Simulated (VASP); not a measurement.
# TiI3 (P6_3/mcm) in VASP: further runs, part 2 of 2

VASP 6.6.1.

**3. Single point, PBEsol, collinear spin**

INCAR

```
  PREC = Accurate
  ENCUT = 500
  EDIFF = 1E-6
  ISMEAR = 0
  SIGMA = 0.05
  LREAL = False
  LASPH = True
  NELM = 200
  ALGO = Normal
  ISIF = 2
  LWAVE = False
  LCHARG = False
  ISPIN = 2
  MAGMOM = 0.9 0.9 0 0 0 0 0 0
  LORBIT = 11
  NUPDOWN = 1.8
  LMAXMIX = 4
  GGA = PS
  NBANDS = 47
  GGA_COMPAT = False
```

KPOINTS

```
Automatic mesh
0
Gamma
  4 4 4
```

POSCAR

```
TiI3
1.0
    7.1416008900      0.0000000000      0.0000000000
   -3.5708004500      6.1848078000      0.0000000000
    0.0000000000      0.0000000000      6.5101996400
Ti I
2 6
Direct
    0.0000000000      0.0000000000      0.0000000000
    0.0000000000      0.0000000000      0.5000000000
    0.3170500000      0.0000000000      0.2500000000
    0.3170500000      0.3170500000      0.7500000000
    0.0000000000      0.3170500000      0.2500000000
    0.6829500000      0.0000000000      0.7500000000
    0.6829500000      0.6829500000      0.2500000000
    0.0000000000      0.6829500000      0.7500000000
```

Potentials or basis: VASP PAW PBE potentials, release 64 (Ti_sv, I).

Command:

```sh
> cat potpaw_PBE.64/Ti_sv/POTCAR potpaw_PBE.64/I/POTCAR > POTCAR
> mpirun -np 1 vasp_std > vasp.out
```

OUTCAR:

```text
PREC = Accurate
   ENCUT = 500
   EDIFF = 1E-6
   ISMEAR = 0
   LREAL = False
   LASPH = True
   NELM = 200
   ISIF = 2
   ISPIN = 2
   LORBIT = 11
   NUPDOWN = 1.8
   GGA = PS

 ion  position               nearest neighbor table
   1  0.000  0.000  0.000-   3 2.79   6 2.79   4 2.79   7 2.79   5 2.79   8 2.79
   2  0.000  0.000  0.500-   3 2.79   6 2.79   4 2.79   7 2.79   5 2.79   8 2.79
   3  0.317  0.000  0.250-   1 2.79   2 2.79
   4  0.317  0.317  0.750-   1 2.79   2 2.79
   5  0.000  0.317  0.250-   1 2.79   2 2.79
   6  0.683  0.000  0.750-   1 2.79   2 2.79
   7  0.683  0.683  0.250-   1 2.79   2 2.79
   8  0.000  0.683  0.750-   1 2.79   2 2.79

  LATTYP: Found a hexagonal cell.
 ALAT       =     7.1416008900
 C/A-ratio  =     0.9115882756

  Lattice vectors:

 A1 = (   7.1416008900,   0.0000000000,   0.0000000000)
 A2 = (  -3.5708004500,   6.1848078000,   0.0000000000)
 A3 = (   0.0000000000,   0.0000000000,   6.5101996400)

Analysis of symmetry for initial positions (statically):
=====================================================================
 Subroutine PRICEL returns:
 Original cell was already a primitive cell.

 Routine SETGRP: Setting up the symmetry group for a
 hexagonal supercell.

 Subroutine GETGRP returns: Found 24 space group operations
 (whereof 12 operations were pure point group operations)
 out of a pool of 24 trial point group operations.

The static configuration has the point symmetry D_3d.
 The point group associated with its full space group is D_6h.

Analysis of symmetry for dynamics (positions and initial velocities):
=====================================================================
 Subroutine PRICEL returns:
 Original cell was already a primitive cell.

 Routine SETGRP: Setting up the symmetry group for a
 hexagonal supercell.

 Subroutine GETGRP returns: Found 24 space group operations
 (whereof 12 operations were pure point group operations)
 out of a pool of 24 trial point group operations.

The dynamic configuration has the point symmetry D_3d.
 The point group associated with its full space group is D_6h.

Analysis of structural, dynamic, and magnetic symmetry:
=====================================================================
 Subroutine PRICEL returns:
 Original cell was already a primitive cell.

 Routine SETGRP: Setting up the symmetry group for a
 hexagonal supercell.

 Subroutine GETGRP returns: Found 24 space group operations
 (whereof 12 operations were pure point group operations)
 out of a pool of 24 trial point group operations.

The overall configuration has the point symmetry D_3d.
 The point group associated with its full space group is D_6h.

 Subroutine INISYM returns: Found 24 space group operations
 (whereof 12 operations are pure point group operations),
 and found     1 'primitive' translations

----------------------------------------------------------------------------------------

                                     Primitive cell

  volume of cell :     287.5518

  direct lattice vectors                    reciprocal lattice vectors
     7.141600890  0.000000000  0.000000000     0.140024627  0.080843256  0.000000000
    -3.570800450  6.184807800  0.000000000     0.000000000  0.161686512  0.000000000
     0.000000000  0.000000000  6.510199640     0.000000000  0.000000000  0.153605120

  length of vectors
[... 94 lines left out ...]
   EMIN   =  10.00;   EMAX   =-10.00  energy-range for DOS
   EFERMI =   0.00;   METHOD = LEGACY
   ISMEAR =     0;   SIGMA  =   0.05  broadening in eV -4-tet -1-fermi 0-gaus
   EFERMI_NEDOS =   21; number of points for ismear=-14 and -15
   IALGO  =     38    algorithm
   IMIX   =      4    mixing-type and parameters
     AMIX     =   0.40;   BMIX     =  1.00
     AMIX_MAG =   1.60;   BMIX_MAG =  1.00
  volume/ion in A,a.u.               =      35.94       242.56
  Fermi-wavevector in a.u.,A,eV,Ry     =   1.002346  1.894158 13.669726  1.004697
  Thomas-Fermi vector in A             =   2.134827
   LORBIT       =     11    0 simple, 1 ext, 2 COOP (PROOUT), +10 PAW based schemes
   GGA     = PS    functional components
   LHFCALC =     F    Hartree Fock is set to
   AEXX    =    0.0000 exact exchange contribution
   IVDW    =     0    specifies the selected vdW correction
   LEPSILON=     F    determine dielectric tensor
   LRPA    =     F    only Hartree local field effects (RPA)
 spin polarized calculation
 Gauss-broadening in eV      SIGMA  =   0.05
  energy-cutoff  :      500.00
  volume of cell :      287.55
 maximum number of plane-waves:      7324
 NGX is ok and might be reduce to    54
   NGX = 27   NGY = 27   NGZ = 23

 number of electron      66.0000011 magnetization       1.8000002

 Free energy of the ion-electron system (eV)
  ---------------------------------------------------
  ext. energy  EPLUGINS =         0.00000000
  ---------------------------------------------------
  free energy    TOTEN  =       -33.41992545 eV

  energy without entropy =      -33.38806794  energy(sigma->0) =      -33.40399669

 E-fermi :   3.9159     XC(G=0):  -8.6065

 val. band max:        4.2800967072   @ k =   0.0000   0.0000   0.2500
 cond. band min:       3.9650628994   @ k =   0.2500   0.0000   0.0000
 fundamental gap:     -0.3150338078
 Fermi energy:         4.2831767120

 spin component 1

 k-point     1 :       0.0000    0.0000    0.0000
  band No.  band energies     occupation
      1     -53.7681      1.00000
      2     -53.7574      1.00000
      3     -30.1515      1.00000
      4     -30.1515      1.00000
      5     -30.1448      1.00000
      6     -30.1349      1.00000
[... 565 lines left out ...]
     44       8.3512      0.00000
     45       9.0291      0.00000
 Fermi energy:         3.9158951157

 spin component 2

 k-point     1 :       0.0000    0.0000    0.0000
  band No.  band energies     occupation
      1     -53.0044      1.00000
      2     -52.9937      1.00000
      3     -29.4123      1.00000
      4     -29.4123      1.00000
      5     -29.3949      1.00000
      6     -29.3948      1.00000
[... 565 lines left out ...]
     44       8.5539      0.00000
     45       9.0969      0.00000
 [bands above 45 left out]

------------------------ aborting loop because EDIFF is reached ----------------------------------------

  FORCE on cell =-STRESS in cart. coord.  units (eV):
  Direction    XX          YY          ZZ          XY          YZ          ZX
  --------------------------------------------------------------------------------------
  -------------------------------------------------------------------------------------
  Total       -1.7825027     -1.7825027     -1.1554821      0.0000000      0.0000000      0.0000000
  in kB       -9.9317249     -9.9317249     -6.4381000      0.0000000      0.0000000      0.0000000
  external PRESSURE =      -8.7671833 kB  Pullay stress =       0.0000000 kB

 VOLUME and BASIS-vectors are now :
 -----------------------------------------------------------------------------
  energy-cutoff  :      500.00
  volume of cell :      287.55
      direct lattice vectors                 reciprocal lattice vectors
     7.141600890  0.000000000  0.000000000     0.140024627  0.080843256  0.000000000
    -3.570800450  6.184807800  0.000000000     0.000000000  0.161686512  0.000000000
     0.000000000  0.000000000  6.510199640     0.000000000  0.000000000  0.153605120

 POSITION                                       TOTAL-FORCE (eV/Angst)
 -----------------------------------------------------------------------------------
      0.00000      0.00000      0.00000        -0.000000     -0.000000      0.000000
      0.00000      0.00000      3.25510        -0.000000     -0.000000      0.000000
      2.26424      0.00000      1.62755        -0.239684     -0.000000      0.000000
      1.13212      1.96089      4.88265        -0.119842     -0.207572     -0.000000
     -1.13212      1.96089      1.62755         0.119842     -0.207572     -0.000000
      4.87736      0.00000      4.88265         0.239684     -0.000000      0.000000
      2.43868      4.22391      1.62755         0.119842      0.207572     -0.000000
     -2.43868      4.22391      4.88265        -0.119842      0.207572      0.000000
 -----------------------------------------------------------------------------------
    total drift:                                0.000000     -0.000000      0.000000

  FREE ENERGIE OF THE ION-ELECTRON SYSTEM (eV)
  ---------------------------------------------------
  free  energy   TOTEN  =       -33.4199254468 eV

  energy  without entropy=      -33.3880679386  energy(sigma->0) =      -33.40399669

 total charge

# of ion       s       p       d       tot
------------------------------------------
    1        2.152   6.106   1.855  10.113
    2        2.152   6.106   1.855  10.113
    3        1.511   2.767   0.022   4.300
    4        1.511   2.767   0.022   4.300
    5        1.511   2.767   0.022   4.300
    6        1.511   2.767   0.022   4.300
    7        1.511   2.767   0.022   4.300
    8        1.511   2.767   0.022   4.300
--------------------------------------------------
tot         13.372  28.813   3.840  46.025

 magnetization (x)

# of ion       s       p       d       tot
------------------------------------------
    1        0.007   0.008   0.764   0.779
    2        0.007   0.008   0.764   0.779
    3       -0.001  -0.022   0.003  -0.019
    4       -0.001  -0.022   0.003  -0.019
    5       -0.001  -0.022   0.003  -0.019
    6       -0.001  -0.022   0.003  -0.019
    7       -0.001  -0.022   0.003  -0.019
    8       -0.001  -0.022   0.003  -0.019
--------------------------------------------------
tot          0.011  -0.115   1.547   1.444
```

Run time: 16 min. Hardware: 1 thread of Intel Xeon 8259CL, shared host; peak memory 0.6 GiB.

What came out:

```
Free energy                                           : -33.4199 eV
Pressure                                              : -0.9 GPa
Largest force                                         : 0.240 eV/Å
Net moment                                            : 1.80 μB per cell
Site moments                                          : Ti +0.78; I -0.02 μB
Valence electrons inside the program's atomic spheres : Ti 10.11; I 4.30
```

Forces on the atoms (eV/Å):
```
Ti   0.000  0.000  0.000
Ti   0.000  0.000  0.000
I   -0.240  0.000  0.000
I   -0.120 -0.208  0.000
I    0.120 -0.208  0.000
I    0.240  0.000  0.000
I    0.120  0.208  0.000
I   -0.120  0.208  0.000
```

Stress tensor (GPa, compression positive):
```
-0.99  0.00  0.00
 0.00 -0.99  0.00
 0.00  0.00 -0.64
```

Caveat: the PAW data sets were made with another functional, which shifts forces and pressure a little; spin-orbit coupling is left out, which moves the levels of the heavy elements; the total moment is fixed, so each spin has its own Fermi level and the state may be an excited one.
